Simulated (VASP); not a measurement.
# TiGa3 (I4/mmm) in VASP: single point with PBEsol

Aim: the single point of TiGa3 with PBEsol.

All numbers are computed with VASP 6.6.1; they aren't measurements. Logs are shortened: lines on timing, memory, paths and dates and some standing lists are left out, and cuts for length are marked.

### 1 The cell of the first run

It takes space group I4/mmm (No. 139, tetragonal). Conventional cell: a = 3.795 Å, b = 3.795 Å, c = 8.748 Å, α = 90.00°, β = 90.00°, γ = 90.00°. Within 3.5 Å of Ti (site symmetry 4/mmm) lie 12 Ga at 2.68 to 2.90 Å. Within 3.5 Å of Ga (site symmetry 4/mmm) lie 4 Ti at 2.68 Å and 8 Ga at 2.90 Å. Ga (site symmetry -4m2) has 8 Ga at 2.68 to 2.90 Å and 4 Ti at 2.90 Å within 3.5 Å.

### 2 Single point, PBEsol

INCAR reads:

```
SYSTEM = TiGa3
PREC = Accurate ; ENCUT = 520
EDIFF = 1E-6 ; ISMEAR = -1
SIGMA = 0.1 ; LREAL = .False.
LASPH = .True. ; NELM = 80
ALGO = Normal ; ISIF = 2
LWAVE = .False. ; LCHARG = .False.
GGA = PS ; NBANDS = 34
```

KPOINTS reads:

```
regular mesh
0
Gamma
  9 9 9
  0 0 0
```

POSCAR reads:

```
TiGa3
1.0
   -1.8975000000      1.8975000000      4.3740000000
    1.8975000000     -1.8975000000      4.3740000000
    1.8975000000      1.8975000000     -4.3740000000
Ti Ga
1 3
Direct
    0.0000000000      0.0000000000      0.0000000000
    0.5000000000      0.5000000000      0.0000000000
    0.7500000000      0.2500000000      0.5000000000
    0.2500000000      0.7500000000      0.5000000000
```

Potentials or basis: VASP PAW PBE potentials, release 64 (Ti_sv, Ga_d).

Launch:

```sh
$ cat potpaw_PBE.64/Ti_sv/POTCAR potpaw_PBE.64/Ga_d/POTCAR > POTCAR
$ mpirun -np 1 vasp_std > vasp.out
```

OUTCAR:

```text
SYSTEM = TiGa3
   PREC = Accurate
   ENCUT = 520
   EDIFF = 1E-6
   ISMEAR = -1
   LREAL = .False.
   LASPH = .True.
   NELM = 80
   ISIF = 2
   GGA = PS

 ion  position               nearest neighbor table
   1  0.000  0.000  0.000-   2 2.68   2 2.68   2 2.68   2 2.68   4 2.90   3 2.90   4 2.90   4 2.90
                             3 2.90   3 2.90   4 2.90   3 2.90
   2  0.500  0.500  0.000-   1 2.68   1 2.68   1 2.68   1 2.68   4 2.90   3 2.90   4 2.90   3 2.90
                             4 2.90   4 2.90   3 2.90   3 2.90
   3  0.750  0.250  0.500-   4 2.68   4 2.68   4 2.68   4 2.68   2 2.90   1 2.90   2 2.90   1 2.90
                             2 2.90   2 2.90   1 2.90   1 2.90
   4  0.250  0.750  0.500-   3 2.68   3 2.68   3 2.68   3 2.68   2 2.90   1 2.90   2 2.90   2 2.90
                             1 2.90   1 2.90   2 2.90   1 2.90

  LATTYP: Found a body centered tetragonal cell.
 ALAT       =     3.7950000000
 C/A-ratio  =     2.3051383399

  Lattice vectors:

 A1 = (  -1.8975000000,   1.8975000000,   4.3740000000)
 A2 = (   1.8975000000,  -1.8975000000,   4.3740000000)
 A3 = (   1.8975000000,   1.8975000000,  -4.3740000000)

Analysis of symmetry for initial positions (statically):
=====================================================================
 Subroutine PRICEL returns:
 Original cell was already a primitive cell.

 Routine SETGRP: Setting up the symmetry group for a
 body centered tetragonal supercell.

 Subroutine GETGRP returns: Found 16 space group operations
 (whereof 16 operations were pure point group operations)
 out of a pool of 16 trial point group operations.

The static configuration has the point symmetry D_4h.

Analysis of symmetry for dynamics (positions and initial velocities):
=====================================================================
 Subroutine PRICEL returns:
 Original cell was already a primitive cell.

 Routine SETGRP: Setting up the symmetry group for a
 body centered tetragonal supercell.

 Subroutine GETGRP returns: Found 16 space group operations
 (whereof 16 operations were pure point group operations)
 out of a pool of 16 trial point group operations.

The dynamic configuration has the point symmetry D_4h.

 Subroutine INISYM returns: Found 16 space group operations
 (whereof 16 operations are pure point group operations),
 and found     1 'primitive' translations

----------------------------------------------------------------------------------------

                                     Primitive cell

  volume of cell :      62.9945

  direct lattice vectors                    reciprocal lattice vectors
    -1.897500000  1.897500000  4.374000000     0.000000000  0.263504611  0.114311843
     1.897500000 -1.897500000  4.374000000     0.263504611  0.000000000  0.114311843
     1.897500000  1.897500000 -4.374000000     0.263504611  0.263504611  0.000000000

  length of vectors
     5.131558097  5.131558097  5.131558097     0.287231401  0.287231401  0.372651795

  position of ions in fractional coordinates (direct lattice)
     0.000000000  0.000000000  0.000000000
     0.500000000  0.500000000  0.000000000
     0.750000000  0.250000000  0.500000000
     0.250000000  0.750000000  0.500000000

  ion indices of the primitive-cell ions
   primitive index   ion index
                 1           1
                 2           2
                 3           3
                 4           4

----------------------------------------------------------------------------------------

 KPOINTS: regular mesh

Automatic generation of k-mesh.
 Grid dimensions read from file:
 generate k-points for:    9    9    9

 Generating k-lattice:

  Cartesian coordinates                     Fractional coordinates (reciprocal lattice)
     0.000000000  0.029278290  0.012701316     0.111111111  0.000000000  0.000000000
     0.029278290  0.000000000  0.012701316     0.000000000  0.111111111  0.000000000
     0.029278290  0.029278290  0.000000000     0.000000000  0.000000000  0.111111111

  Length of vectors
     0.031914600  0.031914600  0.041405755

  Shift w.r.t. Gamma in fractional coordinates (k-lattice)
     0.000000000  0.000000000  0.000000000

 Subroutine IBZKPT returns following result:
 ===========================================

 Found     75 irreducible k-points:

 Following reciprocal coordinates:
            Coordinates               Weight
  0.000000  0.000000  0.000000      1.000000
  0.111111  0.000000  0.000000      8.000000
  0.222222 -0.000000  0.000000      8.000000
  0.333333 -0.000000  0.000000      8.000000
  0.444444 -0.000000  0.000000      8.000000
  0.111111  0.111111  0.000000      8.000000
[... 16 lines left out ...]
 -0.333333  0.333333  0.000000      4.000000
  0.444444  0.444444  0.000000      8.000000
 [... further k-points ...]
   k-points           NKPTS =     75   k-points in BZ     NKDIM =     75   number of bands    NBANDS=     34
   number of dos      NEDOS =    301   number of ions     NIONS =      4
   total plane-waves  NPLWV =  64000
   dimension x,y,z NGX =    40 NGY =   40 NGZ =   40
   dimension x,y,z NGXF=    80 NGYF=   80 NGZF=   80
   ions per type =               1   3
   NGX,Y,Z   is equivalent  to a cutoff of  12.96, 12.96, 12.96 a.u.
   NGXF,Y,Z  is equivalent  to a cutoff of  25.92, 25.92, 25.92 a.u.
 SYSTEM =  TiGa3
   PREC   = accura    normal or accurate (medium, high low for compatibility)
   ISTART =      0    job   : 0-new  1-cont  2-samecut
   ICHARG =      2    charge: 1-file 2-atom 10-const
   ISPIN  =      1    spin polarized calculation?
   LNONCOLLINEAR =      F non collinear calculations
   LSORBIT =      F    spin-orbit coupling
   LASPH  =      T    aspherical Exc in radial PAW
   ENCUT  =  520.0 eV  38.22 Ry    6.18 a.u.   9.54  9.54  9.54*2*pi/ulx,y,z
   NELM   =     80;   NELMIN=  2; NELMDL= -5     # of ELM steps
   EDIFF  = 0.1E-05   stopping-criterion for ELM
   LREAL  =      F    real-space projection
   EDIFFG = 0.1E-04   stopping-criterion for IOM
   NSW    =      0    number of steps for IOM
   IBRION =     -1    ionic relax: 0-MD 1-quasi-New 2-CG
   NFREE  =      0    steps in history (QN), initial steepest desc. (CG)
   ISIF   =      2    stress and relaxation
   ISYM   =      2    0-nonsym 1-usesym 2-fastsym
   POTIM  = 0.5000    time-step for ionic-motion
   TEBEG  =    0.0;   TEEND  =   0.0 temperature during run
   PSTRESS=    0.0 pullay stress
   NELECT =      51.0000    total number of electrons
   NUPDOWN=      -1.0000    fix difference up-down
   EMIN   =  10.00;   EMAX   =-10.00  energy-range for DOS
   EFERMI =   0.00;   METHOD = LEGACY
   ISMEAR =    -1;   SIGMA  =   0.10  broadening in eV -4-tet -1-fermi 0-gaus
   EFERMI_NEDOS =   21; number of points for ismear=-14 and -15
   IALGO  =     38    algorithm
   IMIX   =      4    mixing-type and parameters
     AMIX     =   0.40;   BMIX     =  1.00
     AMIX_MAG =   1.60;   BMIX_MAG =  1.00
  volume/ion in A,a.u.               =      15.75       106.28
  Fermi-wavevector in a.u.,A,eV,Ry     =   1.525799  2.883343 31.675232  2.328064
  Thomas-Fermi vector in A             =   2.633920
   LORBIT       =      0    0 simple, 1 ext, 2 COOP (PROOUT), +10 PAW based schemes
   GGA     = PS    functional components
   LHFCALC =     F    Hartree Fock is set to
   AEXX    =    0.0000 exact exchange contribution
   IVDW    =     0    specifies the selected vdW correction
   LEPSILON=     F    determine dielectric tensor
   LRPA    =     F    only Hartree local field effects (RPA)
 non-spin polarized calculation
  energy-cutoff  :      520.00
  volume of cell :       62.99
 maximum number of plane-waves:      1716
 NGX is ok and might be reduce to    40
   NGX = 19   NGY = 19   NGZ = 19

 number of electron      50.9999982 magnetization

 Free energy of the ion-electron system (eV)
  ---------------------------------------------------
  ext. energy  EPLUGINS =         0.00000000
  ---------------------------------------------------
  free energy    TOTEN  =       -20.12971848 eV

  energy without entropy =      -20.07952533  energy(sigma->0) =      -20.10462190

 E-fermi :   7.5058     XC(G=0): -12.1026

 val. band max:        7.4854426348   @ k =   0.2222  -0.0000   0.0000
 cond. band min:       7.5418454428   @ k =  -0.3333  -0.4444   0.2222
 fundamental gap:      0.0564028079
 Fermi energy:         7.5058496531

 k-point     1 :       0.0000    0.0000    0.0000
  band No.  band energies     occupation
      1     -49.0566      2.00000
      2     -25.4672      2.00000
      3     -25.4672      2.00000
      4     -25.3902      2.00000
      5      -7.5006      2.00000
      6      -7.3751      2.00000
[... 26 lines left out ...]
     33      11.3394      0.00000
     34      13.7880      0.00000

 k-point     2 :       0.1111    0.0000    0.0000
  band No.  band energies     occupation
      1     -49.0564      2.00000
      2     -25.4709      2.00000
      3     -25.4671      2.00000
      4     -25.3901      2.00000
      5      -7.4821      2.00000
      6      -7.3641      2.00000
[... 26 lines left out ...]
     33      12.5914      0.00000
     34      13.9379      0.00000

 k-point     3 :       0.2222   -0.0000    0.0000
  band No.  band energies     occupation
      1     -49.0560      2.00000
      2     -25.4802      2.00000
      3     -25.4667      2.00000
      4     -25.3896      2.00000
      5      -7.4281      2.00000
      6      -7.3351      2.00000
[... 26 lines left out ...]
     33      13.2895      0.00000
     34      14.4232      0.00000

 k-point     4 :       0.3333   -0.0000    0.0000
  band No.  band energies     occupation
      1     -49.0555      2.00000
      2     -25.4907      2.00000
      3     -25.4664      2.00000
      4     -25.3891      2.00000
      5      -7.3443      2.00000
      6      -7.3027      2.00000
[... 26 lines left out ...]
     33      13.3383      0.00000
     34      13.7072      0.00000

 k-point     5 :       0.4444   -0.0000    0.0000
  band No.  band energies     occupation
      1     -49.0551      2.00000
      2     -25.4976      2.00000
      3     -25.4661      2.00000
      4     -25.3888      2.00000
      5      -7.2801      2.00000
      6      -7.2655      2.00000
[... 621 lines left out ...]
 k-point    22 :      -0.4444    0.3333   -0.0000
  band No.  band energies     occupation
      1     -49.0541      2.00000
      2     -25.4937      2.00000
      3     -25.4865      2.00000
      4     -25.3864      2.00000
      5      -7.3424      2.00000
      6      -7.3150      2.00000
[... 26 lines left out ...]
     33      13.7929      0.00000
     34      15.1572      0.00000

 k-point    23 :      -0.3333    0.3333    0.0000
  band No.  band energies     occupation
      1     -49.0544      2.00000
      2     -25.4886      2.00000
      3     -25.4864      2.00000
      4     -25.3869      2.00000
      5      -7.3697      2.00000
      6      -7.3096      2.00000
[... 26 lines left out ...]
     33      15.1905      0.00000
     34      15.9355      0.00000

 k-point    24 :       0.4444    0.4444    0.0000
  band No.  band energies     occupation
      1     -49.0537      2.00000
      2     -25.4928      2.00000
      3     -25.4923      2.00000
      4     -25.3859      2.00000
      5      -7.3461      2.00000
      6      -7.3325      2.00000
[... 26 lines left out ...]
     33      13.3108      0.00000
     34      13.5450      0.00000

 [... further k-points ...]

------------------------ aborting loop because EDIFF is reached ----------------------------------------

  FORCE on cell =-STRESS in cart. coord.  units (eV):
  Direction    XX          YY          ZZ          XY          YZ          ZX
  --------------------------------------------------------------------------------------
  -------------------------------------------------------------------------------------
  Total       -1.4887242     -1.4887242     -1.1087028      0.0000000      0.0000000      0.0000000
  in kB      -37.8636507    -37.8636507    -28.1983307      0.0000000      0.0000000      0.0000000
  external PRESSURE =     -34.6418774 kB  Pullay stress =       0.0000000 kB

 VOLUME and BASIS-vectors are now :
 -----------------------------------------------------------------------------
  energy-cutoff  :      520.00
  volume of cell :       62.99
      direct lattice vectors                 reciprocal lattice vectors
    -1.897500000  1.897500000  4.374000000     0.000000000  0.263504611  0.114311843
     1.897500000 -1.897500000  4.374000000     0.263504611  0.000000000  0.114311843
     1.897500000  1.897500000 -4.374000000     0.263504611  0.263504611  0.000000000

 POSITION                                       TOTAL-FORCE (eV/Angst)
 -----------------------------------------------------------------------------------
      0.00000      0.00000      0.00000        -0.000000      0.000000     -0.000000
      0.00000      0.00000      4.37400        -0.000000      0.000000     -0.000000
      0.00000      1.89750      2.18700        -0.000000      0.000000      0.000000
      1.89750      0.00000      2.18700         0.000000     -0.000000      0.000000
 -----------------------------------------------------------------------------------
    total drift:                               -0.000000     -0.000000      0.000000

  FREE ENERGIE OF THE ION-ELECTRON SYSTEM (eV)
  ---------------------------------------------------
  free  energy   TOTEN  =       -20.1297184776 eV

  energy  without entropy=      -20.0795253285  energy(sigma->0) =      -20.10462190
```

Wall time 4.8 min (1 thread of Intel Xeon 8259CL, shared host); peak memory 0.32 GiB.

What came out:

```yaml
Free_energy: -20.1297 eV
Pressure: -3.5 GPa
Band_gap_on_the_k_mesh: zero (an odd number of electrons rules out a gap without spin polarisation)
```

Levels at points of the mesh, in eV from the Fermi level:
| k point | band 22 | band 23 | band 24 | band 25 | band 26 | band 27 | band 28 | band 29 |
| --- | --- | --- | --- | --- | --- | --- | --- | --- |
| (0.00, 0.00, 0.00) | -3.14 | -1.28 | -1.28 | -1.19 | 0.39 | 1.09 | 2.08 | 2.08 |

Caveat: the cell stands under tension; the PAW data sets were made with another functional, which shifts forces and pressure a little.
